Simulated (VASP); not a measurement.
# CaMoO4 (I4_1/a) in VASP: single point with LDA

Aim: the single point of CaMoO4 with LDA.

Everything below comes from runs of VASP 6.6.1. Logs are shortened: lines on timing, memory, paths and dates and some standing lists are left out, and cuts for length are marked.

### 1 The cell of the first run

The structure is tetragonal, space group I4_1/a (No. 88). The conventional cell has a = 5.224 Å, b = 5.224 Å, c = 11.428 Å, α = 90.00°, β = 90.00°, γ = 90.00°. Within 3.2 Å of Ca (site symmetry -4) lie 8 O at 2.44 to 2.47 Å. Mo (site symmetry -4) has 4 O at 1.77 Å within 2.4 Å. Within 2.5 Å of O (site symmetry 1) lie 1 Mo at 1.77 Å and 2 Ca at 2.44 to 2.47 Å.

### 2 Single point, LDA

Contents of INCAR:

```
PREC = Accurate ; ENCUT = 520
EDIFF = 1E-7 ; ISMEAR = 0
SIGMA = 0.01 ; LREAL = F
LASPH = T ; NELM = 60
ALGO = Normal ; ISIF = 2
LWAVE = F ; LCHARG = F
NBANDS = 60
```

Contents of KPOINTS:

```
regular mesh
0
Gamma
  5 5 5
```

Contents of POSCAR:

```
CaMoO4
1.0
   -2.6118000000      2.6118000000      5.7142500000
    2.6118000000     -2.6118000000      5.7142500000
    2.6118000000      2.6118000000     -5.7142500000
Ca Mo O
2 2 8
Direct
    0.7500000000      0.2500000000      0.5000000000
    0.0000000000      0.0000000000      0.0000000000
    0.2500000000      0.7500000000      0.5000000000
    0.5000000000      0.5000000000      0.0000000000
    0.5777600000      0.9824600000      0.8914200000
    0.7324600000      0.3410400000      0.9047000000
    0.0910400000      0.6863400000      0.1085800000
    0.4363400000      0.8277600000      0.0953000000
    0.1722400000      0.2675400000      0.6085800000
    0.0175400000      0.9089600000      0.5953000000
    0.6589600000      0.5636600000      0.3914200000
    0.3136600000      0.4222400000      0.4047000000
```

Potentials or basis: VASP PAW LDA potentials, release 64 (Ca_sv, Mo_sv, O).

On the command line:

```bash
$ cat potpaw_LDA.64/Ca_sv/POTCAR potpaw_LDA.64/Mo_sv/POTCAR potpaw_LDA.64/O/POTCAR > POTCAR
$ mpirun -np 1 vasp_std > vasp.out
```

OUTCAR:

```text
PREC = Accurate
   ENCUT = 520
   EDIFF = 1E-7
   ISMEAR = 0
   LREAL = F
   LASPH = T
   NELM = 60
   ISIF = 2

 ion  position               nearest neighbor table
   1  0.750  0.250  0.500-   6 2.44   9 2.44  11 2.44   8 2.44  10 2.47   7 2.47  12 2.47   5 2.47

   2  0.000  0.000  0.000-  10 2.44   5 2.44   7 2.44  12 2.44   6 2.47   8 2.47  11 2.47   9 2.47

   3  0.250  0.750  0.500-   7 1.77  12 1.77   5 1.77  10 1.77
   4  0.500  0.500  0.000-   8 1.77  11 1.77   9 1.77   6 1.77
   5  0.578  0.982  0.891-   3 1.77   2 2.44   1 2.47
   6  0.732  0.341  0.905-   4 1.77   1 2.44   2 2.47
   7  0.091  0.686  0.109-   3 1.77   2 2.44   1 2.47
   8  0.436  0.828  0.095-   4 1.77   1 2.44   2 2.47
   9  0.172  0.268  0.609-   4 1.77   1 2.44   2 2.47
  10  0.018  0.909  0.595-   3 1.77   2 2.44   1 2.47
  11  0.659  0.564  0.391-   4 1.77   1 2.44   2 2.47
  12  0.314  0.422  0.405-   3 1.77   2 2.44   1 2.47

  LATTYP: Found a body centered tetragonal cell.
 ALAT       =     5.2236000000
 C/A-ratio  =     2.1878589479

  Lattice vectors:

 A1 = (  -2.6118000000,   2.6118000000,   5.7142500000)
 A2 = (   2.6118000000,  -2.6118000000,   5.7142500000)
 A3 = (   2.6118000000,   2.6118000000,  -5.7142500000)

Analysis of symmetry for initial positions (statically):
=====================================================================
 Subroutine PRICEL returns:
 Original cell was already a primitive cell.

 Routine SETGRP: Setting up the symmetry group for a
 body centered tetragonal supercell.

 Subroutine GETGRP returns: Found  8 space group operations
 (whereof  4 operations were pure point group operations)
 out of a pool of 16 trial point group operations.

The static configuration has the point symmetry S_4 .
 The point group associated with its full space group is C_4h.

Analysis of symmetry for dynamics (positions and initial velocities):
=====================================================================
 Subroutine PRICEL returns:
 Original cell was already a primitive cell.

 Routine SETGRP: Setting up the symmetry group for a
 body centered tetragonal supercell.

 Subroutine GETGRP returns: Found  8 space group operations
 (whereof  4 operations were pure point group operations)
 out of a pool of 16 trial point group operations.

The dynamic configuration has the point symmetry S_4 .
 The point group associated with its full space group is C_4h.

 Subroutine INISYM returns: Found  8 space group operations
 (whereof  4 operations are pure point group operations),
 and found     1 'primitive' translations

----------------------------------------------------------------------------------------

                                     Primitive cell

  volume of cell :     155.9190

  direct lattice vectors                    reciprocal lattice vectors
    -2.611800000  2.611800000  5.714250000     0.000000000  0.191438854  0.087500547
     2.611800000 -2.611800000  5.714250000     0.191438854  0.000000000  0.087500547
     2.611800000  2.611800000 -5.714250000     0.191438854  0.191438854  0.000000000

  length of vectors
     6.804090795  6.804090795  6.804090795     0.210487959  0.210487959  0.270735424

  position of ions in fractional coordinates (direct lattice)
     0.750000000  0.250000000  0.500000000
     0.000000000  0.000000000  0.000000000
     0.250000000  0.750000000  0.500000000
     0.500000000  0.500000000  0.000000000
     0.577760000  0.982460000  0.891420000
     0.732460000  0.341040000  0.904700000
     0.091040000  0.686340000  0.108580000
     0.436340000  0.827760000  0.095300000
     0.172240000  0.267540000  0.608580000
     0.017540000  0.908960000  0.595300000
     0.658960000  0.563660000  0.391420000
     0.313660000  0.422240000  0.404700000

  ion indices of the primitive-cell ions
   primitive index   ion index
                 1           1
                 2           2
                 3           3
                 4           4
                 5           5
                 6           6
                 7           7
                 8           8
                 9           9
                10          10
                11          11
                12          12

----------------------------------------------------------------------------------------

 KPOINTS: regular mesh

Automatic generation of k-mesh.
 Grid dimensions read from file:
 generate k-points for:    5    5    5

 Generating k-lattice:

  Cartesian coordinates                     Fractional coordinates (reciprocal lattice)
     0.000000000  0.038287771  0.017500109     0.200000000  0.000000000  0.000000000
     0.038287771  0.000000000  0.017500109     0.000000000  0.200000000  0.000000000
     0.038287771  0.038287771  0.000000000     0.000000000  0.000000000  0.200000000

  Length of vectors
     0.042097592  0.042097592  0.054147085

  Shift w.r.t. Gamma in fractional coordinates (k-lattice)
     0.000000000  0.000000000  0.000000000

 Subroutine IBZKPT returns following result:
 ===========================================

 Found     21 irreducible k-points:

 Following reciprocal coordinates:
            Coordinates               Weight
  0.000000  0.000000  0.000000      1.000000
  0.200000 -0.000000  0.000000      8.000000
  0.400000  0.000000 -0.000000      8.000000
  0.200000  0.200000  0.000000      8.000000
  0.400000  0.200000 -0.000000      8.000000
 -0.400000 -0.200000 -0.400000      8.000000
[... 13 lines left out ...]
 -0.400000  0.400000  0.400000      4.000000
 -0.400000 -0.400000  0.400000      2.000000
   k-points           NKPTS =     21   k-points in BZ     NKDIM =     21   number of bands    NBANDS=     60
   number of dos      NEDOS =    301   number of ions     NIONS =     12
   total plane-waves  NPLWV = 157464
   dimension x,y,z NGX =    54 NGY =   54 NGZ =   54
   dimension x,y,z NGXF=   108 NGYF=  108 NGZF=  108
   ions per type =               2   2   8
   NGX,Y,Z   is equivalent  to a cutoff of  13.19, 13.19, 13.19 a.u.
   NGXF,Y,Z  is equivalent  to a cutoff of  26.39, 26.39, 26.39 a.u.
 SYSTEM =  unknown system
   PREC   = accura    normal or accurate (medium, high low for compatibility)
   ISTART =      0    job   : 0-new  1-cont  2-samecut
   ICHARG =      2    charge: 1-file 2-atom 10-const
   ISPIN  =      1    spin polarized calculation?
   LNONCOLLINEAR =      F non collinear calculations
   LSORBIT =      F    spin-orbit coupling
   LASPH  =      T    aspherical Exc in radial PAW
   ENCUT  =  520.0 eV  38.22 Ry    6.18 a.u.  12.65 12.65 12.65*2*pi/ulx,y,z
   NELM   =     60;   NELMIN=  2; NELMDL= -5     # of ELM steps
   EDIFF  = 0.1E-06   stopping-criterion for ELM
   LREAL  =      F    real-space projection
   EDIFFG = 0.1E-05   stopping-criterion for IOM
   NSW    =      0    number of steps for IOM
   IBRION =     -1    ionic relax: 0-MD 1-quasi-New 2-CG
   NFREE  =      0    steps in history (QN), initial steepest desc. (CG)
   ISIF   =      2    stress and relaxation
   ISYM   =      2    0-nonsym 1-usesym 2-fastsym
   POTIM  = 0.5000    time-step for ionic-motion
   TEBEG  =    0.0;   TEEND  =   0.0 temperature during run
   PSTRESS=    0.0 pullay stress
   NELECT =      96.0000    total number of electrons
   NUPDOWN=      -1.0000    fix difference up-down
   EMIN   =  10.00;   EMAX   =-10.00  energy-range for DOS
   EFERMI =   0.00;   METHOD = LEGACY
   ISMEAR =     0;   SIGMA  =   0.01  broadening in eV -4-tet -1-fermi 0-gaus
   EFERMI_NEDOS =   21; number of points for ismear=-14 and -15
   IALGO  =     38    algorithm
   IMIX   =      4    mixing-type and parameters
     AMIX     =   0.40;   BMIX     =  1.00
     AMIX_MAG =   1.60;   BMIX_MAG =  1.00
  volume/ion in A,a.u.               =      12.99        87.68
  Fermi-wavevector in a.u.,A,eV,Ry     =   1.392726  2.631870 26.391011  1.939685
  Thomas-Fermi vector in A             =   2.516441
   LORBIT       =      0    0 simple, 1 ext, 2 COOP (PROOUT), +10 PAW based schemes
   GGA     = CA    functional components
   LHFCALC =     F    Hartree Fock is set to
   AEXX    =    0.0000 exact exchange contribution
   IVDW    =     0    specifies the selected vdW correction
   LEPSILON=     F    determine dielectric tensor
   LRPA    =     F    only Hartree local field effects (RPA)
 non-spin polarized calculation
 Gauss-broadening in eV      SIGMA  =   0.01
  energy-cutoff  :      520.00
  volume of cell :      155.92
 maximum number of plane-waves:      4237
 NGX is ok and might be reduce to    54
   NGX = 25   NGY = 25   NGZ = 25

 number of electron      96.0000002 magnetization

 Free energy of the ion-electron system (eV)
  ---------------------------------------------------
  ext. energy  EPLUGINS =         0.00000000
  ---------------------------------------------------
  free energy    TOTEN  =      -105.34423784 eV

  energy without entropy =     -105.34423784  energy(sigma->0) =     -105.34423784

 E-fermi :   2.2928     XC(G=0): -11.0200

 val. band max:        2.1862301558   @ k =   0.0000   0.0000   0.0000
 cond. band min:       5.5873456721   @ k =   0.0000   0.0000   0.0000
 fundamental gap:      3.4011155163
 Fermi energy:         2.2927675306

 k-point     1 :       0.0000    0.0000    0.0000
  band No.  band energies     occupation
      1     -58.3147      2.00000
      2     -58.3124      2.00000
      3     -34.8685      2.00000
      4     -34.8512      2.00000
      5     -32.8547      2.00000
      6     -32.8547      2.00000
[... 52 lines left out ...]
     59       8.8620      0.00000
     60       9.3968      0.00000

 k-point     2 :       0.2000   -0.0000    0.0000
  band No.  band energies     occupation
      1     -58.3145      2.00000
      2     -58.3125      2.00000
      3     -34.8675      2.00000
      4     -34.8525      2.00000
      5     -32.8560      2.00000
      6     -32.8550      2.00000
[... 1194 lines left out ...]
      4     -34.8573      2.00000
      5     -32.8605      2.00000
      6     -32.8605      2.00000
[... 52 lines left out ...]
     59       9.4355      0.00000
     60       9.4438      0.00000

------------------------ aborting loop because EDIFF is reached ----------------------------------------

  FORCE on cell =-STRESS in cart. coord.  units (eV):
  Direction    XX          YY          ZZ          XY          YZ          ZX
  --------------------------------------------------------------------------------------
  -------------------------------------------------------------------------------------
  Total       -3.5614620     -3.5614620     -4.1938308     -0.0000000     -0.0000000      0.0000000
  in kB      -36.5965242    -36.5965242    -43.0945570     -0.0000001     -0.0000000      0.0000000
  external PRESSURE =     -38.7625351 kB  Pullay stress =       0.0000000 kB

 VOLUME and BASIS-vectors are now :
 -----------------------------------------------------------------------------
  energy-cutoff  :      520.00
  volume of cell :      155.92
      direct lattice vectors                 reciprocal lattice vectors
    -2.611800000  2.611800000  5.714250000     0.000000000  0.191438854  0.087500547
     2.611800000 -2.611800000  5.714250000     0.191438854  0.000000000  0.087500547
     2.611800000  2.611800000 -5.714250000     0.191438854  0.191438854  0.000000000

 POSITION                                       TOTAL-FORCE (eV/Angst)
 -----------------------------------------------------------------------------------
      0.00000      2.61180      2.85712         0.000000     -0.000000      0.000000
      0.00000      0.00000      0.00000         0.000000     -0.000000      0.000000
      2.61180      0.00000      2.85712         0.000000     -0.000000      0.000000
      0.00000      0.00000      5.71425         0.000000     -0.000000      0.000000
      3.38521      1.27122      3.82169         0.117914      0.154946      0.148701
      1.34058      3.38521      0.96457        -0.154946      0.117914      0.148701
      1.83839     -1.27122      3.82169        -0.117914     -0.154946      0.148701
      1.27122     -0.77341      6.67882         0.154946     -0.117914      0.148701
      1.83839      1.34058     -0.96457        -0.117914     -0.154946     -0.148701
      3.88302     -0.77341      1.89256         0.154946     -0.117914     -0.148701
      0.77341      1.27122      4.74968         0.117914      0.154946     -0.148701
      1.34058      0.77341      1.89256        -0.154946      0.117914     -0.148701
 -----------------------------------------------------------------------------------
    total drift:                                0.000000      0.000000      0.000000

  FREE ENERGIE OF THE ION-ELECTRON SYSTEM (eV)
  ---------------------------------------------------
  free  energy   TOTEN  =      -105.3442378447 eV

  energy  without entropy=     -105.3442378447  energy(sigma->0) =     -105.34423784
```

Run time: 9.3 min. Hardware: 1 thread of Intel Xeon Platinum 8259CL at 2.50GHz (Skylake/Cascade Lake), shared host; peak memory 0.39 GiB.

Results:

| Quantity | Value |
| --- | --- |
| Free energy | -105.3442 eV |
| Pressure | -3.9 GPa |
| Largest force | 0.245 eV/Å |
| Band gap on the k mesh | 3.40 eV |

Forces in eV/Å, atoms in the order of the input:
```
Ca   0.000  0.000  0.000
Ca   0.000  0.000  0.000
Mo   0.000  0.000  0.000
Mo   0.000  0.000  0.000
O    0.118  0.155  0.149
O   -0.155  0.118  0.149
O   -0.118 -0.155  0.149
O    0.155 -0.118  0.149
O   -0.118 -0.155 -0.149
O    0.155 -0.118 -0.149
O    0.118  0.155 -0.149
O   -0.155  0.118 -0.149
```

Levels at points of the mesh, in eV from the valence-band top:
```tsv
k point	band 44	band 45	band 46	band 47	band 48	band 49	band 50	band 51	band 52	band 53
(0.00, 0.00, 0.00)	-1.15	-0.69	-0.34	0.00	0.00	3.40	3.83	4.17	4.21	5.54
```

Caveat: the cell stands under tension. A k mesh can miss the band edges.
